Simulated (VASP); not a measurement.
**SnS2 (Berndtite-2T): GW quasiparticle gap**

Aim: the quasiparticle gap of SnS2 (Berndtite-2T), and what it costs to get it. The cell is of the CdI2 type, one of the forms listed for this formula. The start is a cell from a database of measured crystal structures.

Method: PBE; plane waves and PAW (Sn_d_GW, S_GW), in the first sound run; inputs show where later runs differ, in VASP 6.6.1.

The database entry behind the starting cell differs from later determinations by our own check (c about 0.5 % short), so it need not match the best structure at ambient conditions.

## (1) The starting structure

The structure is trigonal, space group P-3m1 (No. 164). Conventional cell: a = 3.639 Å, b = 3.639 Å, c = 5.868 Å, α = 90.00°, β = 90.00°, γ = 120.00°. Nearest to Sn lie 6 S at 2.56 Å. Nearest to S lie 3 Sn at 2.56 Å. Farther neighbours and most contacts between anions are not listed.

As a file:

```xyz
3
Lattice="3.6390 0.0000 0.0000 -1.8195 3.1515 0.0000 0.0000 0.0000 5.8680" Properties=species:S:1:pos:R:3 pbc="T T T"
Sn    0.0000    0.0000    0.0000
S     0.0000    2.1010    1.4670
S     1.8195    1.0505    4.4010
```

## (2) Ground state, k-mesh 3×3×2

The orbitals come from a self-consistent PBE run with a tight EDIFF and a narrow smearing. KPOINTS_OPT adds the bands along a path, which shows whether the mesh holds the band edges.

The input, INCAR:

```
SYSTEM = SnS2
PREC = Accurate
ENCUT = 300
EDIFF = 1E-08
NELM = 100
ISMEAR = 0
SIGMA = 0.01
LREAL = .FALSE.
ALGO = Normal
GGA = PE
NBANDS = 19
LORBIT = 11
LWAVE = .TRUE.
LCHARG = .FALSE.
KPAR = 2
```

The input, POSCAR:

```
SnS2
1.0
    3.6390000000      0.0000000000      0.0000000000
   -1.8195000000      3.1514664444      0.0000000000
    0.0000000000      0.0000000000      5.8680000000
Sn S
1 2
Direct
    0.0000000000      0.0000000000      0.0000000000
    0.3333333333      0.6666666667      0.2500000000
    0.6666666667      0.3333333333      0.7500000000
```

The input, KPOINTS:

```
Automatic mesh
0
Gamma
3 3 2
0 0 0
```

The input, KPOINTS_OPT:

```
Line mode
12
Line-mode
Reciprocal
  0.00000000   0.00000000   0.00000000 GAMMA
  0.50000000   0.00000000   0.00000000 M

  0.50000000   0.00000000   0.00000000 M
  0.33333333   0.33333333   0.00000000 K

  0.33333333   0.33333333   0.00000000 K
  0.00000000   0.00000000   0.00000000 GAMMA

  0.00000000   0.00000000   0.00000000 GAMMA
  0.00000000   0.00000000   0.50000000 A

  0.00000000   0.00000000   0.50000000 A
  0.50000000   0.00000000   0.50000000 L

  0.50000000   0.00000000   0.50000000 L
  0.33333333   0.33333333   0.50000000 H

  0.33333333   0.33333333   0.50000000 H
  0.00000000   0.00000000   0.50000000 A

  0.50000000   0.00000000   0.50000000 L
  0.50000000   0.00000000   0.00000000 M

  0.33333333   0.33333333   0.00000000 K
  0.33333333   0.33333333   0.50000000 H
```

The projector-augmented-wave data sets are Sn_d_GW and S_GW (PBE family, release 64).

Launch:

```sh
$ mpirun -np 8 vasp_std
```

The log of the run:

```text
[banner, memory and clock lines left out]
running    8 mpi-ranks, on    1 nodes
 distrk:  each k-point on    4 cores,    2 groups
 distr:  one band on    1 cores,    4 groups

 POSCAR found type information on POSCAR SnS
 POSCAR found :  2 types and       3 ions
|                                                                             |
|           W    W    AA    RRRRR   N    N  II  N    N   GGGG   !!!           |
|           W    W   A  A   R    R  NN   N  II  NN   N  G    G  !!!           |
|           W    W  A    A  R    R  N N  N  II  N N  N  G       !!!           |
|           W WW W  AAAAAA  RRRRR   N  N N  II  N  N N  G  GGG   !            |
|           WW  WW  A    A  R   R   N   NN  II  N   NN  G    G                |
|           W    W  A    A  R    R  N    N  II  N    N   GGGG   !!!           |
|                                                                             |
|     For optimal performance we recommend to set                             |
|       NCORE = 2 up to number-of-cores-per-socket                            |
|     NCORE specifies how many cores store one orbital (NPAR=cpu/NCORE).      |
|     This setting can greatly improve the performance of VASP for DFT.       |
|     The default, NCORE=1 might be grossly inefficient on modern             |
|     multi-core architectures or massively parallel machines. Do your        |
|     Unfortunately you need to use the default for GW and RPA                |
|     calculations (for HF NCORE is supported but not extensively tested      |
|     yet).                                                                   |
|                                                                             |

 LDA part: xc-table for (Slater+PW92), standard interpolation
|                                                                             |
|           W    W    AA    RRRRR   N    N  II  N    N   GGGG   !!!           |
|           W    W   A  A   R    R  NN   N  II  NN   N  G    G  !!!           |
|           W    W  A    A  R    R  N N  N  II  N N  N  G       !!!           |
|           W WW W  AAAAAA  RRRRR   N  N N  II  N  N N  G  GGG   !            |
|           WW  WW  A    A  R   R   N   NN  II  N   NN  G    G                |
|           W    W  A    A  R    R  N    N  II  N    N   GGGG   !!!           |
|                                                                             |
|     The number of bands has been changed from the values supplied in        |
|     The orbitals not found in the WAVECAR file will be initialized with     |
|     random numbers, which is usually adequate. For correlated               |
|     calculations, however, you should redo the groundstate calculation.     |
|     I found NBANDS = 19. Now, NBANDS = 20.                                  |
|                                                                             |

 POSCAR, INCAR and KPOINTS ok, starting setup
 FFT: planning ... GRIDC
 FFT: planning ... GRID_SOFT
 FFT: planning ... GRID
 WAVECAR not read
 entering main loop
       N       E                     dE             d eps       ncg     rms          rms(c)
DAV:   1     0.130247699687E+03    0.13025E+03   -0.85300E+03   360   0.362E+03
DAV:   2    -0.326038562198E+01   -0.13351E+03   -0.13053E+03   392   0.580E+02
DAV:   3    -0.130994907713E+02   -0.98391E+01   -0.98042E+01   360   0.811E+01
DAV:   4    -0.133447582302E+02   -0.24527E+00   -0.24475E+00   380   0.113E+01
DAV:   5    -0.133702838681E+02   -0.25526E-01   -0.25522E-01   380   0.356E+00    0.915E+00
DAV:   6    -0.128170905770E+02    0.55319E+00   -0.10110E+00   400   0.306E+01    0.569E+00
DAV:   7    -0.127780251237E+02    0.39065E-01   -0.29408E-01   352   0.647E+00    0.224E+00
DAV:   8    -0.127794764234E+02   -0.14513E-02   -0.33748E-02   328   0.462E+00    0.155E-01
DAV:   9    -0.127790326380E+02    0.44379E-03   -0.54433E-03   344   0.176E+00    0.828E-02
DAV:  10    -0.127792090549E+02   -0.17642E-03   -0.95651E-04   400   0.254E-01    0.323E-02
DAV:  11    -0.127792054059E+02    0.36490E-05   -0.73978E-05   380   0.677E-02    0.111E-02
DAV:  12    -0.127792166275E+02   -0.11222E-04   -0.16044E-05   272   0.440E-02    0.420E-03
DAV:  13    -0.127792165951E+02    0.32418E-07   -0.14089E-06   368   0.222E-02    0.154E-03
DAV:  14    -0.127792165931E+02    0.19468E-08   -0.26165E-07   292   0.466E-03    0.344E-04
DAV:  15    -0.127792165895E+02    0.36234E-08   -0.30461E-08   304   0.276E-03
   1 F= -.12779217E+02 E0= -.12779217E+02  d E =-.952659E-46
 Start KPOINTS_OPT (optional k-point list driver)
k-point batch [1-6\108]
       N       E                     dE             ncg
DAV:   1    -0.765189388394E+02   -0.74725E+03      328
DAV:   2    -0.988150838432E+03   -0.91163E+03      400
DAV:   3    -0.106868040384E+04   -0.80530E+02      384
DAV:   4    -0.107092618179E+04   -0.22458E+01      384
DAV:   5    -0.107100592893E+04   -0.79747E-01      344
DAV:   6    -0.107101358363E+04   -0.76547E-02      440
DAV:   7    -0.107101365284E+04   -0.69218E-04      312
DAV:   8    -0.107101365771E+04   -0.48652E-05      444
DAV:   9    -0.107101365779E+04   -0.84672E-07      344
DAV:  10    -0.107101365780E+04   -0.84390E-08      352
[...]
k-point batch [103-108\108]
       N       E                     dE             ncg
DAV:   1    -0.218405322855E+03   -0.47447E+04      328
DAV:   2    -0.108784000692E+04   -0.86943E+03      392
DAV:   3    -0.115711886998E+04   -0.69279E+02      392
DAV:   4    -0.115852444951E+04   -0.14056E+01      360
DAV:   5    -0.115872250177E+04   -0.19805E+00      404
DAV:   6    -0.115872517167E+04   -0.26699E-02      352
DAV:   7    -0.115872523986E+04   -0.68199E-04      412
DAV:   8    -0.115872524114E+04   -0.12740E-05      348
DAV:   9    -0.115872524120E+04   -0.65888E-07      412
DAV:  10    -0.115872524121E+04   -0.63505E-09      280
 writing wavefunctions
```

Run time: 7.6 s. Hardware: 8 MPI ranks of Intel Xeon 6975P-C (Granite Rapids), shared host; peak memory 1 GiB; 45 s of CPU time.

Lines that name or quote the potential files are left out of all logs, and their timing lines are given in words.

OUTCAR, selected parts (step 2):

```text
ion  position               nearest neighbor table
   1  0.000  0.000  0.000-   2 2.56   3 2.56   3 2.56   2 2.56   3 2.56   2 2.56
   2  0.333  0.667  0.250-   1 2.56   1 2.56   1 2.56
   3  0.667  0.333  0.750-   1 2.56   1 2.56   1 2.56

  LATTYP: Found a hexagonal cell.
 ALAT       =     3.6390000000
 C/A-ratio  =     1.6125309151

 Subroutine GETGRP returns: Found 12 space group operations
 (whereof 12 operations were pure point group operations)

The static configuration has the point symmetry D_3d.

 Found      6 irreducible k-points:

   k-points           NKPTS =      6   k-points in BZ     NKDIM =      6   number of bands    NBANDS=     20

   dimension x,y,z NGX =    24 NGY =   24 NGZ =   36
   dimension x,y,z NGXF=    48 NGYF=   48 NGZF=   72

   ENCUT  =  300.0 eV  22.05 Ry    4.70 a.u.   5.14  5.14  8.29*2*pi/ulx,y,z

   NELECT =      26.0000    total number of electrons

 k-points in reciprocal lattice and weights: Automatic mesh
   0.00000000  0.00000000  0.00000000       0.056
   0.33333333  0.00000000  0.00000000       0.333
   0.33333333  0.33333333  0.00000000       0.111
   0.00000000  0.00000000  0.50000000       0.056
   0.33333333  0.00000000  0.50000000       0.333
   0.33333333  0.33333333  0.50000000       0.111

 average (electrostatic) potential at core
       1 -76.3712       2 -89.7926       3 -89.7926

 E-fermi :   4.0220

 k-point     1 :       0.0000    0.0000    0.0000
  band No.  band energies     occupation
    ...
      9       3.2615      2.00000
     10       3.2615      2.00000
     11       3.5486      2.00000
     12       3.5486      2.00000
     13       3.9231      2.00000
     14       5.8651      0.00000
     15       7.5391      0.00000
     16       9.3196      0.00000
     17       9.3196      0.00000
     18      12.8097      0.00000
    ...

 k-point     2 :       0.3333    0.0000    0.0000
  band No.  band energies     occupation
    ...
      9      -0.0869      2.00000
     10       1.1807      2.00000
     11       1.6493      2.00000
     12       3.4393      2.00000
     13       3.7066      2.00000
     14       6.0317      0.00000
     15       8.5972      0.00000
     16      10.1049      0.00000
     17      10.2276      0.00000
     18      11.1447      0.00000
    ...

 k-point     3 :       0.3333    0.3333    0.0000
  band No.  band energies     occupation
    ...
      9       0.3166      2.00000
     10       0.3166      2.00000
     11       0.6586      2.00000
     12       2.4883      2.00000
     13       2.4883      2.00000
     14       5.9417      0.00000
     15      10.8885      0.00000
     16      10.8885      0.00000
     17      11.6531      0.00000
     18      11.7650      0.00000
    ...

  Total        2.5600913      2.5600913      0.9022514      0.0000000      0.0000000      0.0000000
  in kB       60.9510504     60.9510504     21.4809402      0.0000000      0.0000000      0.0000000
  external PRESSURE =      47.7943470 kB  Pullay stress =       0.0000000 kB

  energy-cutoff  :      300.00
  volume of cell :       67.30
      direct lattice vectors                 reciprocal lattice vectors
     3.639000000  0.000000000  0.000000000     0.274800769  0.158656298  0.000000000
    -1.819500000  3.151466444  0.000000000     0.000000000  0.317312596  0.000000000
     0.000000000  0.000000000  5.868000000     0.000000000  0.000000000  0.170415815

 POSITION                                       TOTAL-FORCE (eV/Angst)
 -----------------------------------------------------------------------------------
      0.00000      0.00000      0.00000         0.000000      0.000000      0.000000
     -0.00000      2.10098      1.46700        -0.000000     -0.000000      0.167600
      1.81950      1.05049      4.40100        -0.000000      0.000000     -0.167600
 -----------------------------------------------------------------------------------
    total drift:                               -0.000000      0.000000      0.000000

  FREE ENERGIE OF THE ION-ELECTRON SYSTEM (eV)
  ---------------------------------------------------
  free  energy   TOTEN  =       -12.7792165895 eV

  energy  without entropy=      -12.7792165895  energy(sigma->0) =      -12.77921659

 total charge
# of ion       s       p       d       f       tot
--------------------------------------------------
    1        0.962   0.991  10.244   0.055  12.252
    2        1.357   2.339   0.030   0.000   3.726
    3        1.357   2.339   0.030   0.000   3.726
--------------------------------------------------
tot          3.676   5.669  10.304   0.055  19.703

[... 3 further parts left out ...]
```

Numbers from this step:

- free energy (TOTEN): -12.78 eV
- Fermi energy: 4.022 eV
- pressure: 4.779 GPa
- least gap on mesh and path: 1.398 eV
- least direct gap on mesh and path: 1.915 eV

The highest empty bands on the path are converged less tightly, to about 0.1 eV. The electronic bands at the labelled points (eV, zero at the valence-band top; v1 is the highest filled band, c1 the lowest empty one):

```
          point     v4     v3     v2     v1    c1    c2    c3    c4
              Γ  -0.67  -0.38  -0.38  -0.01  1.93  3.61  5.39  5.39
0.45 of the way  -2.01  -1.79  -0.15  -0.15  2.71  4.61  6.08  6.10
              M  -2.79  -2.61  -1.07  -0.31  1.69  4.43  5.91  6.08
0.45 of the way  -3.16  -2.75  -1.10  -1.10  2.06  5.59  5.94  6.69
              K  -3.62  -3.27  -1.45  -1.45  2.01  6.96  6.96  7.72
0.45 of the way  -3.44  -1.50  -1.34  -0.24  2.68  5.84  5.95  6.50
              Γ  -0.67  -0.38  -0.38  -0.01  1.93  3.61  5.39  5.39
0.55 of the way  -0.73  -0.73  -0.30  -0.30  2.70  3.66  5.23  5.23
              A  -0.76  -0.76  -0.25  -0.25  3.09  3.69  5.12  5.12
0.55 of the way  -1.87  -1.71  -1.28  -0.45  2.19  5.09  6.22  6.50
              L  -2.44  -1.85  -0.77  -0.66  1.47  4.65  5.49  6.34
0.55 of the way  -3.61  -2.74  -0.57  -0.39  2.47  5.21  5.79  6.39
              H  -4.14  -3.65  -0.37  -0.37  3.06  5.33  5.33  7.05
0.45 of the way  -2.84  -1.94  -0.81  -0.80  2.74  5.35  6.35  6.37
              A  -0.76  -0.76  -0.25  -0.25  3.09  3.69  5.12  5.12
      jump to L  -2.44  -1.85  -0.77  -0.66  1.47  4.65  5.49  6.34
0.55 of the way  -2.54  -2.46  -0.78  -0.46  1.46  4.51  6.21  6.41
              M  -2.79  -2.61  -1.07  -0.31  1.69  4.43  5.91  6.08
      jump to K  -3.62  -3.27  -1.45  -1.45  2.01  6.96  6.96  7.72
0.45 of the way  -3.88  -3.44  -0.97  -0.97  2.43  6.19  6.19  7.44
              H  -4.14  -3.65  -0.37  -0.37  3.06  5.33  5.33  7.05
```

Of the projections kept (Sn, S), the largest for each band there; the rest of the weight can lie on other orbitals:

```
point      v4      v3      v2      v1       c1       c2       c3       c4
    Γ  S 0.79  S 0.89  S 0.89  S 0.90   S 0.51  Sn 0.60  Sn 0.72  Sn 0.72
    M  S 0.78  S 0.68  S 0.86  S 0.90  Sn 0.52  Sn 0.56   S 0.63  Sn 0.59
    K  S 0.68  S 0.64  S 0.90  S 0.90   S 0.51   S 0.62   S 0.62  Sn 0.51
    Γ  S 0.79  S 0.89  S 0.89  S 0.90   S 0.51  Sn 0.60  Sn 0.72  Sn 0.72
    A  S 0.80  S 0.80  S 0.88  S 0.88   S 0.53  Sn 0.62  Sn 0.74  Sn 0.74
    L  S 0.66  S 0.76  S 0.88  S 0.90  Sn 0.51   S 0.62  Sn 0.61   S 0.51
```

The cell has a gap of 1.40 eV on mesh and path and a pressure of +4.8 GPa, which holds the misfit of the given cell and coordinates with this functional, and any error of cutoff, mesh and data sets. Spin-orbit coupling is left out, which can shift or reorder these edges. Forces of up to 0.17 eV/Å remain in these settings.

## (3) Empty bands, k-mesh 3×3×2

ALGO = Exact makes the empty bands from the converged ground state in one step. LOPTICS writes the k-derivatives of the orbitals (WAVEDER), which give the long-wavelength limit of the screening.

The input, INCAR:

```
SYSTEM = SnS2
PREC = Accurate
ENCUT = 300
ISMEAR = 0
SIGMA = 0.01
LREAL = .FALSE.
GGA = PE
NBANDS = 160
ALGO = Exact
NELM = 1
LWAVE = .TRUE.
LCHARG = .FALSE.
LOPTICS = .TRUE.
NEDOS = 1000
CSHIFT = 0.1
```

POSCAR is that of step 2.

KPOINTS is that of step 2.

Launch:

```sh
$ mpirun -np 8 vasp_std
```

The log of the run:

```text
[banner, memory and clock lines left out]
running    8 mpi-ranks, on    1 nodes
 distrk:  each k-point on    8 cores,    1 groups
 distr:  one band on    1 cores,    8 groups

 POSCAR found type information on POSCAR SnS
 POSCAR found :  2 types and       3 ions
 [... a notice as in an earlier step ...]

 LDA part: xc-table for (Slater+PW92), standard interpolation
 found WAVECAR, reading the header
  number of bands has changed, file:    20 present:   160
  trying to continue reading WAVECAR, but it might fail
 POSCAR, INCAR and KPOINTS ok, starting setup
 FFT: planning ... GRIDC
 FFT: planning ... GRID_SOFT
 FFT: planning ... GRID
 reading WAVECAR
 random initialization beyond band           20
 the WAVECAR file was read successfully
 initial charge from wavefunction
 entering main loop
       N       E                     dE             d eps       ncg     rms          rms(c)
DIA:   1    -0.127792165906E+02   -0.12779E+02    0.00000E+00     0   0.000E+00
   1 F= -.12779217E+02 E0= -.12779217E+02  d E =-.722634E-12
 writing wavefunctions
 optical routines
 imaginary and real dielectric function
 recalculating local potential from charge density
 direction            1
 direction            2
 direction            3
```

Elapsed: 3 s, on 8 MPI ranks; peak memory 1 GiB; 15 s of CPU time.

From OUTCAR (step 3):

```text
The static configuration has the point symmetry D_3d.

 Found      6 irreducible k-points:

   k-points           NKPTS =      6   k-points in BZ     NKDIM =      6   number of bands    NBANDS=    160

   NELECT =      26.0000    total number of electrons

 E-fermi :   3.9677

 k-point     2 :       0.3333    0.0000    0.0000
  band No.  band energies     occupation
    ...
      9      -0.0869      2.00000
     10       1.1807      2.00000
     11       1.6493      2.00000
     12       3.4393      2.00000
     13       3.7065      2.00000
     14       6.0317      0.00000
     15       8.5972      0.00000
     16      10.1049      0.00000
     17      10.2276      0.00000
     18      11.1446      0.00000
    ...

 k-point     3 :       0.3333    0.3333    0.0000
  band No.  band energies     occupation
    ...
      9       0.3166      2.00000
     10       0.3166      2.00000
     11       0.6586      2.00000
     12       2.4882      2.00000
     13       2.4882      2.00000
     14       5.9417      0.00000
     15      10.8884      0.00000
     16      10.8884      0.00000
     17      11.6531      0.00000
     18      11.7650      0.00000
    ...

  Total        2.5595287      2.5595287      0.9017528     -0.0000000      0.0000000     -0.0000000
  in kB       60.9376547     60.9376547     21.4690708     -0.0000000      0.0000000     -0.0000000
  external PRESSURE =      47.7814601 kB  Pullay stress =       0.0000000 kB

 POSITION                                       TOTAL-FORCE (eV/Angst)
 -----------------------------------------------------------------------------------
      0.00000      0.00000      0.00000         0.000000      0.000000      0.000000
     -0.00000      2.10098      1.46700         0.000000     -0.000000      0.167614
      1.81950      1.05049      4.40100        -0.000000      0.000000     -0.167614
 -----------------------------------------------------------------------------------
    total drift:                               -0.000000      0.000000      0.000000

  FREE ENERGIE OF THE ION-ELECTRON SYSTEM (eV)
  ---------------------------------------------------
  free  energy   TOTEN  =       -12.7792165906 eV

  energy  without entropy=      -12.7792165906  energy(sigma->0) =      -12.77921659

 plasma frequency squared (from intraband transitions) (eV^2)
  --------------------------------------------------------------------------------------
       0.000       0.000       0.000
       0.000       0.000       0.000
       0.000       0.000       0.000

[... 10 parts as in an earlier step ...]

[... 2 further parts left out ...]
```

The gap is read on the k-mesh alone, so it is an upper bound where the band edges lie off the mesh.

A gap read on the k-mesh alone can miss the band edges.

This step gave:

* gap on the k-mesh: 1.887 eV
* least direct gap on the k-mesh: 1.942 eV

WAVECAR now holds 160 bands for 26 electrons. Its independent-particle dielectric tensor has xx, yy, zz = 14.3, 14.3, 9.4 on this mesh, which isn't tested for convergence in mesh or bands and lacks local fields.

(Part 1 of 3 ends here.)

[Lines on the potential files, build, host, timing and source positions are cut from VASP's logs without a mark.]

[Logs are printed without paths, hosts, clocks, repeated set-up lines and the standing remarks that a program may print on its own settings, such as how far it seeks lower states.]

[Hosts, paths, dates, database ids (printed as entryN), source tags and the programs' standing remarks are cut or masked in the printed files.]

[Pressures printed for these runs are not shown converged in the cutoff: they can be off by several GPa and have the wrong sign.]

[In band tables of VASP the shares of atoms and orbitals are scaled to a sum of 1 inside the atoms' spheres.]
